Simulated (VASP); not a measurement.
# Na16HF16 (a cell with a defect) in VASP: notebook

Na16HF16 (a cell with a defect) is run at these levels: HSE06; tasks: single point.

Everything below comes from runs of VASP 6.6.1. Logs are shortened: lines on timing, memory, paths and dates and some standing lists are left out, and cuts for length are marked.

### Step 1. The cell of the first run

The cell holds a defect, 33 atoms: a = 8.037 Å, b = 8.037 Å, c = 8.037 Å, α = 109.47°, β = 109.47°, γ = 109.47°.

### Step 2. Single point, HSE06

POSCAR reads:

```
Na16HF16
1.0
   -4.6400000000      4.6400000000      4.6400000000
    4.6400000000     -4.6400000000      4.6400000000
    4.6400000000      4.6400000000     -4.6400000000
H F Na
1 16 16
Direct
    0.3750000000      0.5000000000      0.1250000000
    0.4618403589      0.6736807178      0.2118403589
    0.2881596411      0.3263192822      0.0381596411
    0.4964140423      0.0000000000      0.0035859577
    0.4991414290      0.2412142664      0.7420728375
    0.7502708839      0.5000000000      0.2460476109
    0.4960476109      0.5000000000      0.5002708839
    0.7579271625      0.7587857336      0.0008585710
    0.7535859577      0.0000000000      0.7464140423
   -0.0079271625      0.2412142664      0.2491414290
    0.7469532283      0.2439064566      0.4969532283
   -0.0002708839      0.5000000000      0.0039523891
    0.0030467717      0.7560935434      0.7530467717
    0.2535859577      0.0000000000      0.2464140423
   -0.0035859577      0.0000000000      0.5035859577
    0.2539523891      0.5000000000      0.7497291161
    0.2508585710      0.7587857336      0.5079271625
   -0.0047158665      0.2541841587      0.7452841335
   -0.0036894491      0.5000000000      0.5036894491
    0.0028770800      0.7557541600      0.2528770800
    0.2507441084     -0.0033912717      0.7458646200
   -0.0041353800     -0.0033912717      0.0007441084
    0.2471229200      0.2442458400      0.4971229200
    0.2194481572      0.5000000000      0.2805518428
    0.5028770800      0.7557541600      0.7528770800
    0.2410999748      0.7458158413     -0.0089000252
    0.4992558916      0.0033912717      0.5041353800
    0.5089000252      0.2541841587      0.2589000252
    0.7536894491      0.5000000000      0.7463105509
    0.5305518428      0.5000000000     -0.0305518428
    0.7547158665      0.7458158413      0.5047158665
    0.7541353800      0.0033912717      0.2492558916
    0.7471229200      0.2442458400     -0.0028770800
```

INCAR.step1 reads:

```
SYSTEM = Na16HF16
PREC     = Accurate       ! precision mode
ENCUT    = 520            ! plane-wave cutoff, eV
EDIFF    = 1E-5           ! SCF threshold, eV
ISMEAR   = -1             ! smearing method
SIGMA    = 0.01           ! smearing width, eV
LREAL    = Auto         
LASPH    = .True.         ! aspherical terms in the spheres
NELM     = 60             ! most SCF steps
ALGO     = Normal         ! electronic algorithm
ISIF     = 2              ! what is computed and relaxed
LWAVE    = .True.         ! write WAVECAR
LCHARG   = .False.        ! write CHGCAR
NBANDS   = 134            ! bands
GGA      = PE             ! functional
NELECT   = 224.0        
LUSENCCL = .False.
```

INCAR.step2 reads:

```
SYSTEM = Na16HF16
PREC     = Accurate       ! precision mode
ENCUT    = 520            ! plane-wave cutoff, eV
EDIFF    = 1E-6           ! SCF threshold, eV
ISMEAR   = -1             ! smearing method
SIGMA    = 0.01           ! smearing width, eV
LREAL    = Auto         
LASPH    = .True.         ! aspherical terms in the spheres
NELM     = 60             ! most SCF steps
ALGO     = Normal         ! electronic algorithm
ISIF     = 2              ! what is computed and relaxed
LWAVE    = .False.        ! write WAVECAR
LCHARG   = .False.        ! write CHGCAR
GGA      = PE             ! functional
LHFCALC  = .True.         ! exact exchange
HFSCREEN = 0.2079         ! screening, 1/A
PRECFOCK = Fast         
NBANDS   = 134            ! bands
ISTART   = 1            
NELECT   = 224.0        
LUSENCCL = .False.
```

KPOINTS reads:

```
regular mesh
0
Gamma
  1 1 1
  0 0 0
```

Potentials or basis: VASP PAW PBE potentials, release 64 (H, F, Na_pv).

On the command line:

```console
cat potpaw_PBE.64/H/POTCAR potpaw_PBE.64/F/POTCAR potpaw_PBE.64/Na_pv/POTCAR > POTCAR
cp INCAR.step1 INCAR
mpirun -np 1 vasp_gam > vasp.out
cp INCAR.step2 INCAR
mpirun -np 1 vasp_gam > vasp.out
```

OUTCAR:

```text
SYSTEM = Na16HF16
   PREC = Accurate
   ENCUT = 520
   EDIFF = 1E-6
   ISMEAR = -1
   LREAL = Auto
   LASPH = .True.
   NELM = 60
   ISIF = 2
   GGA = PE
   LHFCALC = .True.
   HFSCREEN = 0.2079
   PRECFOCK = Fast
   ISTART = 1
   NELECT = 224.0

 ion  position               nearest neighbor table
   1  0.375  0.500  0.125-   2 1.14   3 1.14
   2  0.462  0.674  0.212-   1 1.14  24 2.34  30 2.34
   3  0.288  0.326  0.038-   1 1.14  24 2.34  30 2.34
   4  0.496  0.000  0.004-  28 2.31  26 2.31  21 2.32  32 2.32  25 2.33  33 2.33
   5  0.499  0.241  0.742-  30 2.13  27 2.21  21 2.31  33 2.32  23 2.32
   6  0.750  0.500  0.246-  28 2.32  31 2.32  20 2.33  33 2.33  30 2.33  19 2.34
   7  0.496  0.500  0.500-  28 2.32  31 2.32  23 2.33  25 2.33  24 2.33  29 2.34
   8  0.758  0.759  0.001-  30 2.13  22 2.21  32 2.31  25 2.32  20 2.32
   9  0.754  0.000  0.746-  18 2.31  31 2.31  27 2.32  22 2.32  25 2.33  33 2.33
  10  0.992  0.241  0.249-  24 2.13  32 2.21  22 2.31  23 2.32  33 2.32
  11  0.747  0.244  0.497-  18 2.26  28 2.26  27 2.30  32 2.30  19 2.31  29 2.31
  12  1.000  0.500  0.004-  26 2.32  18 2.32  33 2.33  20 2.33  24 2.33  29 2.34
  13  0.003  0.756  0.753-  26 2.26  31 2.26  21 2.30  22 2.30  29 2.31  19 2.31
  14  0.254  0.000  0.246-  26 2.31  28 2.31  27 2.32  22 2.32  23 2.33  20 2.33
  15  0.996  0.000  0.504-  18 2.31  31 2.31  21 2.32  32 2.32  20 2.33  23 2.33
  16  0.254  0.500  0.750-  26 2.32  18 2.32  25 2.33  23 2.33  30 2.33  19 2.34
  17  0.251  0.759  0.508-  24 2.13  21 2.21  27 2.31  20 2.32  25 2.32
  18  0.995  0.254  0.745-  11 2.26   9 2.31  15 2.31  12 2.32  16 2.32
  19  0.996  0.500  0.504-  11 2.31  13 2.31   6 2.34  16 2.34
  20  0.003  0.756  0.253-  17 2.32   8 2.32  15 2.33  14 2.33   6 2.33  12 2.33
  21  0.251  0.997  0.746-  17 2.21  13 2.30   5 2.31   4 2.32  15 2.32
  22  0.996  0.997  0.001-   8 2.21  13 2.30  10 2.31  14 2.32   9 2.32
  23  0.247  0.244  0.497-  10 2.32   5 2.32  14 2.33  15 2.33   7 2.33  16 2.33
  24  0.219  0.500  0.281-  10 2.13  17 2.13  12 2.33   7 2.33   2 2.34   3 2.34
  25  0.503  0.756  0.753-   8 2.32  17 2.32   9 2.33   4 2.33  16 2.33   7 2.33
  26  0.241  0.746  0.991-  13 2.26  14 2.31   4 2.31  12 2.32  16 2.32
  27  0.499  0.003  0.504-   5 2.21  11 2.30  17 2.31  14 2.32   9 2.32
  28  0.509  0.254  0.259-  11 2.26   4 2.31  14 2.31   6 2.32   7 2.32
  29  0.754  0.500  0.746-  13 2.31  11 2.31  12 2.34   7 2.34
  30  0.531  0.500  0.969-   5 2.13   8 2.13   6 2.33  16 2.33   2 2.34   3 2.34
  31  0.755  0.746  0.505-  13 2.26   9 2.31  15 2.31   7 2.32   6 2.32
  32  0.754  0.003  0.249-  10 2.21  11 2.30   8 2.31   4 2.32  15 2.32
  33  0.747  0.244  0.997-   5 2.32  10 2.32   9 2.33   4 2.33  12 2.33   6 2.33

  LATTYP: Found a body centered cubic cell.
 ALAT       =     9.2800000000

  Lattice vectors:

 A1 = (  -4.6400000000,   4.6400000000,   4.6400000000)
 A2 = (   4.6400000000,  -4.6400000000,   4.6400000000)
 A3 = (   4.6400000000,   4.6400000000,  -4.6400000000)

Analysis of symmetry for initial positions (statically):
=====================================================================
 Subroutine PRICEL returns:
 Original cell was already a primitive cell.

 Routine SETGRP: Setting up the symmetry group for a
 body centered cubic supercell.

 Subroutine GETGRP returns: Found  8 space group operations
 (whereof  2 operations were pure point group operations)
 out of a pool of 48 trial point group operations.

The static configuration has the point symmetry C_1h.
 The point group associated with its full space group is D_2h.

Analysis of symmetry for dynamics (positions and initial velocities):
=====================================================================
 Subroutine PRICEL returns:
 Original cell was already a primitive cell.

 Routine SETGRP: Setting up the symmetry group for a
 body centered cubic supercell.

 Subroutine GETGRP returns: Found  8 space group operations
 (whereof  2 operations were pure point group operations)
 out of a pool of 48 trial point group operations.

The dynamic configuration has the point symmetry C_1h.
 The point group associated with its full space group is D_2h.

 Subroutine INISYM returns: Found  8 space group operations
 (whereof  2 operations are pure point group operations),
 and found     1 'primitive' translations

----------------------------------------------------------------------------------------

                                     Primitive cell

  volume of cell :     399.5894

[... 98 lines left out ...]
     0.000000000  0.000000000  0.000000000

 Subroutine IBZKPT returns following result:
 ===========================================

 Found      1 irreducible k-points:

 Following reciprocal coordinates:
            Coordinates               Weight
  0.000000  0.000000  0.000000      1.000000
   k-points           NKPTS =      1   k-points in BZ     NKDIM =      1   number of bands    NBANDS=    134
   number of dos      NEDOS =    301   number of ions     NIONS =     33
   total plane-waves  NPLWV = 216000
   dimension x,y,z NGX =    60 NGY =   60 NGZ =   60
   dimension x,y,z NGXF=   120 NGYF=  120 NGZF=  120
   ions per type =               1  16  16
   NGX,Y,Z   is equivalent  to a cutoff of  12.41, 12.41, 12.41 a.u.
   NGXF,Y,Z  is equivalent  to a cutoff of  24.82, 24.82, 24.82 a.u.
 SYSTEM =  Na16HF16
   PREC   = accura    normal or accurate (medium, high low for compatibility)
   ISTART =      1    job   : 0-new  1-cont  2-samecut
   ICHARG =      0    charge: 1-file 2-atom 10-const
   ISPIN  =      1    spin polarized calculation?
   LNONCOLLINEAR =      F non collinear calculations
   LSORBIT =      F    spin-orbit coupling
   LASPH  =      T    aspherical Exc in radial PAW
   ENCUT  =  520.0 eV  38.22 Ry    6.18 a.u.  14.94 14.94 14.94*2*pi/ulx,y,z
   NELM   =     60;   NELMIN=  2; NELMDL=  0     # of ELM steps
   EDIFF  = 0.1E-05   stopping-criterion for ELM
   LREAL  =      T    real-space projection
   EDIFFG = 0.1E-04   stopping-criterion for IOM
   NSW    =      0    number of steps for IOM
   IBRION =     -1    ionic relax: 0-MD 1-quasi-New 2-CG
   NFREE  =      0    steps in history (QN), initial steepest desc. (CG)
   ISIF   =      2    stress and relaxation
   ISYM   =      3    0-nonsym 1-usesym 2-fastsym
   POTIM  = 0.5000    time-step for ionic-motion
   TEBEG  =    0.0;   TEEND  =   0.0 temperature during run
   PSTRESS=    0.0 pullay stress
   NELECT =     224.0000    total number of electrons
   NUPDOWN=      -1.0000    fix difference up-down
   EMIN   =  10.00;   EMAX   =-10.00  energy-range for DOS
   EFERMI =   0.00;   METHOD = LEGACY
   ISMEAR =    -1;   SIGMA  =   0.01  broadening in eV -4-tet -1-fermi 0-gaus
   EFERMI_NEDOS =   21; number of points for ismear=-14 and -15
   IALGO  =     38    algorithm
   IMIX   =      1    mixing-type and parameters
     AMIX     =   0.40;   BMIX     =  1.00
     AMIX_MAG =   1.60;   BMIX_MAG =  1.00
  volume/ion in A,a.u.               =      12.11        81.71
  Fermi-wavevector in a.u.,A,eV,Ry     =   1.349852  2.550851 24.791186  1.822101
  Thomas-Fermi vector in A             =   2.477405
   LORBIT       =      0    0 simple, 1 ext, 2 COOP (PROOUT), +10 PAW based schemes
   GGA     = PE    functional components
   LHFCALC =     T    Hartree Fock is set to
   PRECFOCK=fast      Normal, Fast or Accurate (Low or Medium for compatibility)
   ENCUT4O =  -1.0   cutoff for four orbital integrals eV
   NKREDX  =     1    reduce k-point grid by
   NKREDY  =     1    reduce k-point grid by
   NKREDZ  =     1    reduce k-point grid by
   AEXX    =    0.2500 exact exchange contribution
   HFSCREEN=    0.2079 screening length (either q_TF or 0.3 A-1)
   HFSCREENC=   0.2079 screening length for correlation (either q_TF or 0.3 A-1)
   ENCUTFOCK=  -1.0 apply spherical cutoff to Coloumb kernel
   IVDW    =     0    specifies the selected vdW correction
   LEPSILON=     F    determine dielectric tensor
   LRPA    =     F    only Hartree local field effects (RPA)
 non-spin polarized calculation
  energy-cutoff  :      520.00
  volume of cell :      399.59
 maximum number of plane-waves:      5381
 NGX is ok and might be reduce to    60
  NGX = 30; NGY = 30; NGZ = 30

 number of electron     224.0000037 magnetization

 Free energy of the ion-electron system (eV)
  ---------------------------------------------------
  ext. energy  EPLUGINS =         0.00000000
  ---------------------------------------------------
  free energy    TOTEN  =      -169.59499039 eV

  energy without entropy =     -169.59499039  energy(sigma->0) =     -169.59499039

 E-fermi :  -3.3378     XC(G=0):  -7.4659

 val. band max:       -3.6312960881   @ k =   0.0000   0.0000   0.0000
 cond. band min:       4.6196009355   @ k =   0.0000   0.0000   0.0000
 fundamental gap:      8.2508970236
 Fermi energy:        -3.3377857115

 k-point     1 :       0.0000    0.0000    0.0000
  band No.  band energies     occupation
      1     -27.6097      2.00000
      2     -26.3209      2.00000
      3     -25.0298      2.00000
      4     -24.9659      2.00000
      5     -24.9657      2.00000
      6     -24.9401      2.00000
[... 116 lines left out ...]
    123       9.0409      0.00000
    124       9.0469      0.00000
 [bands above 124 left out]

------------------------ aborting loop because EDIFF is reached ----------------------------------------

  FORCE on cell =-STRESS in cart. coord.  units (eV):
  Direction    XX          YY          ZZ          XY          YZ          ZX
  --------------------------------------------------------------------------------------
  -------------------------------------------------------------------------------------
  Total       -1.5657298     -4.4354753     -1.5657298      0.0000000     -0.0000000     -2.3275677
  in kB       -6.2778866    -17.7843015     -6.2778866      0.0000000     -0.0000000     -9.3325208
  external PRESSURE =     -10.1133582 kB  Pullay stress =       0.0000000 kB

 VOLUME and BASIS-vectors are now :
 -----------------------------------------------------------------------------
  energy-cutoff  :      520.00
  volume of cell :      399.59
      direct lattice vectors                 reciprocal lattice vectors
    -4.640000000  4.640000000  4.640000000     0.000000000  0.107758621  0.107758621
     4.640000000 -4.640000000  4.640000000     0.107758621  0.000000000  0.107758621
     4.640000000  4.640000000 -4.640000000     0.107758621  0.107758621  0.000000000

 POSITION                                       TOTAL-FORCE (eV/Angst)
 -----------------------------------------------------------------------------------
      1.16000     -0.00000      3.48000        -0.000000     -0.000000     -0.000000
      1.96588     -0.00000      4.28588         0.089847     -0.000000      0.089847
      0.35412      0.00000      2.67412        -0.089847     -0.000000     -0.089847
     -2.28672      2.32000      2.28672        -0.000075     -0.000000      0.000075
      2.24644      4.64000     -0.00797        -0.015173      0.000000     -0.004306
     -0.01960      2.30292      4.65960         0.001989      0.005815     -0.001989
[... 25 lines left out ...]
     -2.32691      4.64000      2.35838         0.001961     -0.000000     -0.012661
      2.29330      6.96000     -0.02670         0.000220     -0.000000      0.000220
 -----------------------------------------------------------------------------------
    total drift:                               -0.001840      0.000016      0.001838

  FREE ENERGIE OF THE ION-ELECTRON SYSTEM (eV)
  ---------------------------------------------------
  free  energy   TOTEN  =      -169.5949903876 eV

  energy  without entropy=     -169.5949903876  energy(sigma->0) =     -169.59499039
```

It took 3.4 min on 1 × NVIDIA H100 80GB with 1 thread of AMD EPYC 7R13 (Zen 3), shared host; peak memory 1.5 GiB.

What came out:

| Item | Value |
| --- | --- |
| Free energy | -169.5950 eV |
| Largest force | 0.127 eV/Å |

Forces in eV/Å, atoms in the order of the input:
```
H    0.000  0.000  0.000
F    0.090  0.000  0.090
F   -0.090  0.000 -0.090
F    0.000  0.000  0.000
F   -0.015  0.000 -0.004
F    0.002  0.006 -0.002
F   -0.002  0.006  0.002
F    0.004  0.000  0.015
F    0.000  0.000  0.000
F   -0.004  0.000 -0.015
F   -0.001  0.000 -0.001
F   -0.002 -0.006  0.002
F    0.001  0.000  0.001
F    0.000  0.000  0.000
F    0.000  0.000  0.000
F    0.002 -0.006 -0.002
F    0.015  0.000  0.004
Na  -0.001  0.010 -0.001
Na   0.000  0.000  0.000
Na   0.000  0.000  0.000
Na   0.013  0.000 -0.002
Na  -0.002  0.000  0.013
Na   0.000  0.000  0.000
Na  -0.012  0.000  0.012
Na   0.000  0.000  0.000
Na   0.001  0.010  0.001
Na  -0.013  0.000  0.002
Na  -0.001 -0.010 -0.001
Na   0.000  0.000  0.000
Na   0.012  0.000 -0.012
Na   0.001 -0.010  0.001
Na   0.002  0.000 -0.013
Na   0.000  0.000  0.000
```

Caveat: the k points lie up to 0.96 Å⁻¹ apart; the cell carries a net charge on a neutralising background, which shifts energy and pressure; the cell is charged against a uniform background, so pressure and absolute levels hang on convention; the PAW data sets were made with another functional, which shifts forces and pressure a little.

### Step 3. Single point, HSE06

POSCAR reads:

```
Na16HF16
1.0
   -4.6400000000      4.6400000000      4.6400000000
    4.6400000000     -4.6400000000      4.6400000000
    4.6400000000      4.6400000000     -4.6400000000
H F Na
1 16 16
Direct
    0.3750000000      0.5000000000      0.1250000000
    0.4632314498      0.6764628996      0.2132314498
    0.2867685502      0.3235371004      0.0367685502
    0.4961580810      0.0000000000      0.0038419190
    0.4991909727      0.2404592938      0.7412683212
    0.7499702091      0.5000000000      0.2457447230
    0.4957447230      0.5000000000      0.4999702091
    0.7587316788      0.7595407062      0.0008090273
    0.7538419190      0.0000000000      0.7461580810
   -0.0087316788      0.2404592938      0.2491909727
    0.7467503829      0.2435007657      0.4967503829
    0.0000297909      0.5000000000      0.0042552770
    0.0032496171      0.7564992343      0.7532496171
    0.2538419190      0.0000000000      0.2461580810
   -0.0038419190      0.0000000000      0.5038419190
    0.2542552770      0.5000000000      0.7500297909
    0.2508090273      0.7595407062      0.5087316788
   -0.0044848328      0.2540761162      0.7455151672
   -0.0037776093      0.5000000000      0.5037776093
    0.0030702836      0.7561405673      0.2530702836
    0.2508839882     -0.0015279089      0.7475881029
   -0.0024118971     -0.0015279089      0.0008839882
    0.2469297164      0.2438594327      0.4969297164
    0.2192539256      0.5000000000      0.2807460744
    0.5030702836      0.7561405673      0.7530702836
    0.2414390510      0.7459238838     -0.0085609490
    0.4991160118      0.0015279089      0.5024118971
    0.5085609490      0.2540761162      0.2585609490
    0.7537776093      0.5000000000      0.7462223907
    0.5307460744      0.5000000000     -0.0307460744
    0.7544848328      0.7459238838      0.5044848328
    0.7524118971      0.0015279089      0.2491160118
    0.7469297164      0.2438594327     -0.0030702836
```

INCAR.step1 reads:

```
  ALGO = Normal
  EDIFF = 1E-5
  ENCUT = 520
  GGA = PE
  ISIF = 2
  ISMEAR = -1
  LASPH = True
  LREAL = Auto
  LUSENCCL = False
  LWAVE = True
  NBANDS = 134
  NELECT = 224.0
  NELM = 80
  PREC = Accurate
  SIGMA = 0.01
```

INCAR.step2 reads:

```
  ALGO = Normal
  EDIFF = 1E-6
  ENCUT = 520
  GGA = PE
  HFSCREEN = 0.2079
  ISIF = 2
  ISMEAR = -1
  ISTART = 1
  LASPH = True
  LCHARG = True
  LELF = True
  LHFCALC = True
  LREAL = Auto
  LUSENCCL = False
  LVHAR = True
  LWAVE = False
  NBANDS = 134
  NELECT = 224.0
  NELM = 80
  PREC = Accurate
  PRECFOCK = Fast
  SIGMA = 0.01
```

KPOINTS reads:

```
k-points
0
Gamma
  1 1 1
```

Potentials or basis: VASP PAW PBE potentials, release 64 (H, F, Na_pv).

On the command line:

```console
cat potpaw_PBE.64/H/POTCAR potpaw_PBE.64/F/POTCAR potpaw_PBE.64/Na_pv/POTCAR > POTCAR
cp INCAR.step1 INCAR
mpirun -np 1 vasp_gam > vasp.out
cp INCAR.step2 INCAR
mpirun -np 1 vasp_gam > vasp.out
```

It took 3.6 min on 1 × NVIDIA H100 80GB with 1 thread of AMD EPYC 7R13 (Zen 3), shared host; peak memory 1.4 GiB.

The run converged. Its results:

| Property | Result |
| --- | --- |
| Free energy | -169.5894 eV |
| Largest force | 0.372 eV/Å |

Forces in eV/Å, atoms in the order of the input:
```
H    0.000  0.000  0.000
F   -0.263  0.000 -0.263
F    0.263  0.000  0.263
F   -0.004  0.000  0.004
F    0.012  0.000  0.002
F    0.005 -0.005 -0.005
F   -0.005 -0.005  0.005
F   -0.002  0.000 -0.012
F    0.004  0.000 -0.004
F    0.002  0.000  0.012
F    0.004  0.000  0.004
F   -0.005  0.005  0.005
F   -0.004  0.000 -0.004
F    0.004  0.000 -0.004
F   -0.004  0.000  0.004
F    0.005  0.005 -0.005
F   -0.012  0.000 -0.002
Na  -0.001 -0.019 -0.001
Na   0.001  0.000 -0.001
Na   0.003  0.000  0.003
Na  -0.041  0.000 -0.001
Na  -0.001  0.000 -0.041
Na  -0.003  0.000 -0.003
Na   0.007  0.000 -0.007
Na   0.003  0.000  0.003
Na   0.001 -0.019  0.001
Na   0.041  0.000  0.001
Na  -0.001  0.019 -0.001
Na  -0.001  0.000  0.001
Na  -0.007  0.000  0.007
Na   0.001  0.019  0.001
Na   0.001  0.000  0.041
Na  -0.003  0.000 -0.003
```

Levels at points of the mesh, in eV from the Fermi level:
```
           k point  band 108  band 109  band 110  band 111  band 112  band 113  band 114  band 115  band 116  band 117
(0.00, 0.00, 0.00)     -0.43     -0.43     -0.34     -0.31     -0.30      7.94     11.24     11.46     11.98     12.07
```

Caveat: the k points lie up to 0.96 Å⁻¹ apart; the cell carries a net charge on a neutralising background, which shifts energy and pressure; the cell is charged against a uniform background, so pressure and absolute levels hang on convention; the PAW data sets were made with another functional, which shifts forces and pressure a little.
